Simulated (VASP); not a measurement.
# TlIn (P-6m2) in VASP: single point with PBEsol

Aim: the single point of TlIn with PBEsol.

All numbers are computed with VASP 6.6.1; they aren't measurements. Logs are shortened: lines on timing, memory, paths and dates and some standing lists are left out, and cuts for length are marked.

## 1. The cell of the first run

It takes space group P-6m2 (No. 187, hexagonal). The conventional cell has a = 3.460 Å, b = 3.460 Å, c = 5.268 Å, α = 90.00°, β = 90.00°, γ = 120.00°. Within 4.3 Å of Tl (site symmetry -6m2) lie 6 In at 3.31 Å and 6 Tl at 3.46 Å. In (site symmetry -6m2) has 6 Tl at 3.31 Å and 6 In at 3.46 Å within 4.3 Å.

## 2. Single point, PBEsol

Contents of INCAR:

```
SYSTEM = TlIn
PREC = Accurate ; ENCUT = 520
EDIFF = 1E-6 ; ISMEAR = 0
SIGMA = 0.1 ; LREAL = .False.
LASPH = .True. ; NELM = 100
ALGO = Normal ; ISIF = 2
LWAVE = .False. ; LCHARG = .False.
GGA = PS ; NBANDS = 48
```

Contents of KPOINTS:

```
regular mesh
0
Gamma
  8 6 6
  0 0 0
```

Contents of POSCAR:

```
TlIn
1.0
    0.0000000000      0.0000000000     -5.2680998987
   -5.1899530558     -2.9964207938      0.0000000000
    0.0000000000      5.9928415877      0.0000000000
Tl In
3 3
Direct
    0.7500000000      0.6666666667      0.6666666667
    0.7500000000      1.0000000000      0.3333333333
    0.7500000000      0.3333333333      0.0000000000
    0.2500000000      0.3333333333      0.3333333333
    0.2500000000      0.6666666667      1.0000000000
    0.2500000000      1.0000000000      0.6666666667
```

Potentials or basis: VASP PAW PBE potentials, release 64 (Tl_d, In_d).

On the command line:

```bash
$ cat potpaw_PBE.64/Tl_d/POTCAR potpaw_PBE.64/In_d/POTCAR > POTCAR
$ mpirun -np 1 vasp_std > vasp.out
```

OUTCAR:

```text
SYSTEM = TlIn
   PREC = Accurate
   ENCUT = 520
   EDIFF = 1E-6
   ISMEAR = 0
   LREAL = .False.
   LASPH = .True.
   NELM = 100
   ISIF = 2
   GGA = PS

 ion  position               nearest neighbor table
   1  0.750  0.667  0.667-   6 3.31   6 3.31   5 3.31   5 3.31   4 3.31   4 3.31   3 3.46   2 3.46
                             2 3.46   3 3.46   2 3.46   3 3.46
   2  0.750  0.000  0.333-   4 3.31   4 3.31   5 3.31   5 3.31   6 3.31   6 3.31   3 3.46   1 3.46
                             1 3.46   3 3.46   1 3.46   3 3.46
   3  0.750  0.333  0.000-   4 3.31   4 3.31   6 3.31   6 3.31   5 3.31   5 3.31   2 3.46   1 3.46
                             1 3.46   2 3.46   2 3.46   1 3.46
   4  0.250  0.333  0.333-   2 3.31   2 3.31   3 3.31   3 3.31   1 3.31   1 3.31   5 3.46   6 3.46
                             6 3.46   5 3.46   6 3.46   5 3.46
   5  0.250  0.667  0.000-   1 3.31   1 3.31   2 3.31   2 3.31   3 3.31   3 3.31   6 3.46   4 3.46
                             4 3.46   6 3.46   6 3.46   4 3.46
   6  0.250  0.000  0.667-   1 3.31   1 3.31   3 3.31   3 3.31   2 3.31   2 3.31   5 3.46   4 3.46
                             4 3.46   4 3.46   5 3.46   5 3.46

  LATTYP: Found a hexagonal cell.
 ALAT       =     5.9928415877
 C/A-ratio  =     0.8790654353

  Lattice vectors:

 A1 = (  -5.1899530558,  -2.9964207938,   0.0000000000)
 A2 = (   0.0000000000,   5.9928415877,   0.0000000000)
 A3 = (   0.0000000000,   0.0000000000,  -5.2680998987)

Analysis of symmetry for initial positions (statically):
=====================================================================
 Subroutine PRICEL returns following result:

  LATTYP: Found a hexagonal cell.
 ALAT       =     3.4599687035
 C/A-ratio  =     1.5225859972

  Lattice vectors:

 A1 = (   3.4599687035,  -0.0000000006,   0.0000000000)
 A2 = (  -1.7299843518,  -2.9964207935,   0.0000000000)
 A3 = (   0.0000000000,   0.0000000000,  -5.2680998987)

   3 primitive cells build up your supercell.

 Routine SETGRP: Setting up the symmetry group for a
 hexagonal supercell.

 Subroutine GETGRP returns: Found 12 space group operations
 (whereof  6 operations were pure point group operations)
 out of a pool of 24 trial point group operations.

The static configuration has the point symmetry C_3v.
 The point group associated with its full space group is D_3h.

Analysis of symmetry for dynamics (positions and initial velocities):
=====================================================================
 Subroutine PRICEL returns following result:

  LATTYP: Found a hexagonal cell.
 ALAT       =     3.4599687035
 C/A-ratio  =     1.5225859972

  Lattice vectors:

 A1 = (   3.4599687035,  -0.0000000006,   0.0000000000)
 A2 = (  -1.7299843518,  -2.9964207935,   0.0000000000)
 A3 = (   0.0000000000,   0.0000000000,  -5.2680998987)

   3 primitive cells build up your supercell.

 Routine SETGRP: Setting up the symmetry group for a
 hexagonal supercell.

 Subroutine GETGRP returns: Found 12 space group operations
 (whereof  6 operations were pure point group operations)
 out of a pool of 24 trial point group operations.

The dynamic configuration has the point symmetry C_3v.
 The point group associated with its full space group is D_3h.

 Subroutine INISYM returns: Found 12 space group operations
 (whereof  6 operations are pure point group operations),
 and found     3 'primitive' translations

----------------------------------------------------------------------------------------

                                     Primitive cell

  volume of cell :      54.6171

  direct lattice vectors                    reciprocal lattice vectors
     3.459968704 -0.000000001  0.000000000     0.289019955 -0.166865749  0.000000000
    -1.729984352 -2.996420794  0.000000000    -0.000000000 -0.333731498  0.000000000
     0.000000000  0.000000000 -5.268099899     0.000000000  0.000000000 -0.189821761

  length of vectors
     3.459968704  3.459968704  5.268099899     0.333731498  0.333731498  0.189821761

  position of ions in fractional coordinates (direct lattice)
     0.666666667  0.333333333  0.750000000
     0.333333333  0.666666667  0.250000000

  ion indices of the primitive-cell ions
   primitive index   ion index
                 1           1
                 2           5

----------------------------------------------------------------------------------------

 KPOINTS: regular mesh

Automatic generation of k-mesh.
 Grid dimensions read from file:
 generate k-points for:    8    6    6

 Generating k-lattice:

  Cartesian coordinates                     Fractional coordinates (reciprocal lattice)
     0.000000000  0.000000000 -0.023727720     0.125000000  0.000000000  0.000000000
    -0.032113328  0.000000000  0.000000000     0.000000000  0.166666667  0.000000000
    -0.016056664  0.027810958  0.000000000     0.000000000  0.000000000  0.166666667

  Length of vectors
     0.023727720  0.032113328  0.032113328

  Shift w.r.t. Gamma in fractional coordinates (k-lattice)
     0.000000000  0.000000000  0.000000000

 Subroutine IBZKPT returns following result:
 ===========================================

 Found     35 irreducible k-points:

 Following reciprocal coordinates:
            Coordinates               Weight
  0.000000  0.000000  0.000000      1.000000
  0.125000  0.000000  0.000000      2.000000
  0.250000  0.000000  0.000000      2.000000
  0.375000  0.000000  0.000000      2.000000
  0.500000  0.000000  0.000000      1.000000
  0.000000  0.166667  0.000000      6.000000
[... 16 lines left out ...]
  0.250000  0.166667  0.166667     12.000000
  0.375000  0.166667  0.166667     12.000000
 [... further k-points ...]
   k-points           NKPTS =     35   k-points in BZ     NKDIM =     35   number of bands    NBANDS=     48
   number of dos      NEDOS =    301   number of ions     NIONS =      6
   total plane-waves  NPLWV =  92160
   dimension x,y,z NGX =    40 NGY =   48 NGZ =   48
   dimension x,y,z NGXF=    80 NGYF=   96 NGZF=   96
   ions per type =               3   3
   NGX,Y,Z   is equivalent  to a cutoff of  12.62, 13.32, 13.32 a.u.
   NGXF,Y,Z  is equivalent  to a cutoff of  25.25, 26.63, 26.63 a.u.
 SYSTEM =  TlIn
   PREC   = accura    normal or accurate (medium, high low for compatibility)
   ISTART =      0    job   : 0-new  1-cont  2-samecut
   ICHARG =      2    charge: 1-file 2-atom 10-const
   ISPIN  =      1    spin polarized calculation?
   LNONCOLLINEAR =      F non collinear calculations
   LSORBIT =      F    spin-orbit coupling
   LASPH  =      T    aspherical Exc in radial PAW
   ENCUT  =  520.0 eV  38.22 Ry    6.18 a.u.   9.80 11.14 11.14*2*pi/ulx,y,z
   NELM   =    100;   NELMIN=  2; NELMDL= -5     # of ELM steps
   EDIFF  = 0.1E-05   stopping-criterion for ELM
   LREAL  =      F    real-space projection
   EDIFFG = 0.1E-04   stopping-criterion for IOM
   NSW    =      0    number of steps for IOM
   IBRION =     -1    ionic relax: 0-MD 1-quasi-New 2-CG
   NFREE  =      0    steps in history (QN), initial steepest desc. (CG)
   ISIF   =      2    stress and relaxation
   ISYM   =      2    0-nonsym 1-usesym 2-fastsym
   POTIM  = 0.5000    time-step for ionic-motion
   TEBEG  =    0.0;   TEEND  =   0.0 temperature during run
   PSTRESS=    0.0 pullay stress
   NELECT =      78.0000    total number of electrons
   NUPDOWN=      -1.0000    fix difference up-down
   EMIN   =  10.00;   EMAX   =-10.00  energy-range for DOS
   EFERMI =   0.00;   METHOD = LEGACY
   ISMEAR =     0;   SIGMA  =   0.10  broadening in eV -4-tet -1-fermi 0-gaus
   EFERMI_NEDOS =   21; number of points for ismear=-14 and -15
   IALGO  =     38    algorithm
   IMIX   =      4    mixing-type and parameters
     AMIX     =   0.40;   BMIX     =  1.00
     AMIX_MAG =   1.60;   BMIX_MAG =  1.00
  volume/ion in A,a.u.               =      27.31       184.29
  Fermi-wavevector in a.u.,A,eV,Ry     =   1.278271  2.415582 22.231605  1.633977
  Thomas-Fermi vector in A             =   2.410823
   LORBIT       =      0    0 simple, 1 ext, 2 COOP (PROOUT), +10 PAW based schemes
   GGA     = PS    functional components
   LHFCALC =     F    Hartree Fock is set to
   AEXX    =    0.0000 exact exchange contribution
   IVDW    =     0    specifies the selected vdW correction
   LEPSILON=     F    determine dielectric tensor
   LRPA    =     F    only Hartree local field effects (RPA)
 non-spin polarized calculation
 Gauss-broadening in eV      SIGMA  =   0.10
  energy-cutoff  :      520.00
  volume of cell :      163.85
 maximum number of plane-waves:      4447
 NGX is ok and might be reduce to    40
   NGX = 19   NGY = 23   NGZ = 23

 number of electron      78.0000008 magnetization

 Free energy of the ion-electron system (eV)
  ---------------------------------------------------
  ext. energy  EPLUGINS =         0.00000000
  ---------------------------------------------------
  free energy    TOTEN  =       -16.77905585 eV

  energy without entropy =      -16.77387371  energy(sigma->0) =      -16.77646478

 E-fermi :   6.8459     XC(G=0): -10.3977

 val. band max:        6.8417564742   @ k =   0.5000   0.0000   0.0000
 cond. band min:       6.8799622466   @ k =   0.0000   0.5000   0.0000
 fundamental gap:      0.0382057724
 Fermi energy:         6.8458915368

 k-point     1 :       0.0000    0.0000    0.0000
  band No.  band energies     occupation
      1      -7.6527      2.00000
      2      -7.5856      2.00000
      3      -7.5856      2.00000
      4      -7.5801      2.00000
      5      -7.5801      2.00000
      6      -7.5670      2.00000
[... 40 lines left out ...]
     47       9.8141      0.00000
     48       9.8718      0.00000

 k-point     2 :       0.1250    0.0000    0.0000
  band No.  band energies     occupation
      1      -7.6502      2.00000
      2      -7.5824      2.00000
      3      -7.5824      2.00000
      4      -7.5806      2.00000
      5      -7.5806      2.00000
      6      -7.5712      2.00000
[... 40 lines left out ...]
     47      10.8799      0.00000
     48      11.1430      0.00000

 k-point     3 :       0.2500    0.0000    0.0000
  band No.  band energies     occupation
      1      -7.6441      2.00000
      2      -7.5820      2.00000
      3      -7.5820      2.00000
      4      -7.5806      2.00000
      5      -7.5806      2.00000
      6      -7.5747      2.00000
[... 1060 lines left out ...]
     47      11.3117      0.00000
     48      11.3117      0.00000

 k-point    24 :       0.3750    0.1667    0.1667
  band No.  band energies     occupation
      1      -7.6247      2.00000
      2      -7.6189      2.00000
      3      -7.6189      2.00000
      4      -7.6100      2.00000
      5      -7.6100      2.00000
      6      -7.5766      2.00000
[... 40 lines left out ...]
     47      12.3172      0.00000
     48      12.5687      0.00000

 [... further k-points ...]
[... 5 lines left out ...]
  --------------------------------------------------------------------------------------
  -------------------------------------------------------------------------------------
  Total       -0.0669487     -0.0669487     -0.0721823      0.0000000      0.0000000      0.0000000
  in kB       -0.6546400     -0.6546400     -0.7058156      0.0000000      0.0000000      0.0000000
  external PRESSURE =      -0.6716985 kB  Pullay stress =       0.0000000 kB

 VOLUME and BASIS-vectors are now :
 -----------------------------------------------------------------------------
  energy-cutoff  :      520.00
  volume of cell :      163.85
      direct lattice vectors                 reciprocal lattice vectors
     0.000000000  0.000000000 -5.268099899     0.000000000  0.000000000 -0.189821761
    -5.189953056 -2.996420794  0.000000000    -0.192679970  0.000000000  0.000000000
     0.000000000  5.992841588  0.000000000    -0.096339985  0.166865749  0.000000000

 POSITION                                       TOTAL-FORCE (eV/Angst)
 -----------------------------------------------------------------------------------
     -3.45997      1.99761     -3.95107         0.000000      0.000000     -0.000000
      0.00000      1.99761     -3.95107         0.000000     -0.000000      0.000000
     -1.72998     -0.99881     -3.95107         0.000000      0.000000     -0.000000
     -1.72998      0.99881     -1.31702        -0.000000      0.000000      0.000000
     -3.45997     -1.99761     -1.31702         0.000000      0.000000      0.000000
      0.00000      3.99523     -1.31702         0.000000     -0.000000      0.000000
 -----------------------------------------------------------------------------------
    total drift:                               -0.000000      0.000000     -0.000000

  FREE ENERGIE OF THE ION-ELECTRON SYSTEM (eV)
  ---------------------------------------------------
  free  energy   TOTEN  =       -16.7790558531 eV

  energy  without entropy=      -16.7738737094  energy(sigma->0) =      -16.77646478
```

Wall time 98 s (1 thread of Intel Xeon 6975P-C (Granite Rapids), shared host); peak memory 0.41 GiB.

Results:

```yaml
Free_energy: -16.7791 eV
Pressure: -0.1 GPa
Band_gap_on_the_k_mesh: zero (band 39 reaches 8.79 eV, above the bottom of band 40 at 5.68 eV)
```

Caveat: the PAW data sets were made with another functional, which shifts forces and pressure a little; spin-orbit coupling is left out, which moves the levels of the heavy elements.
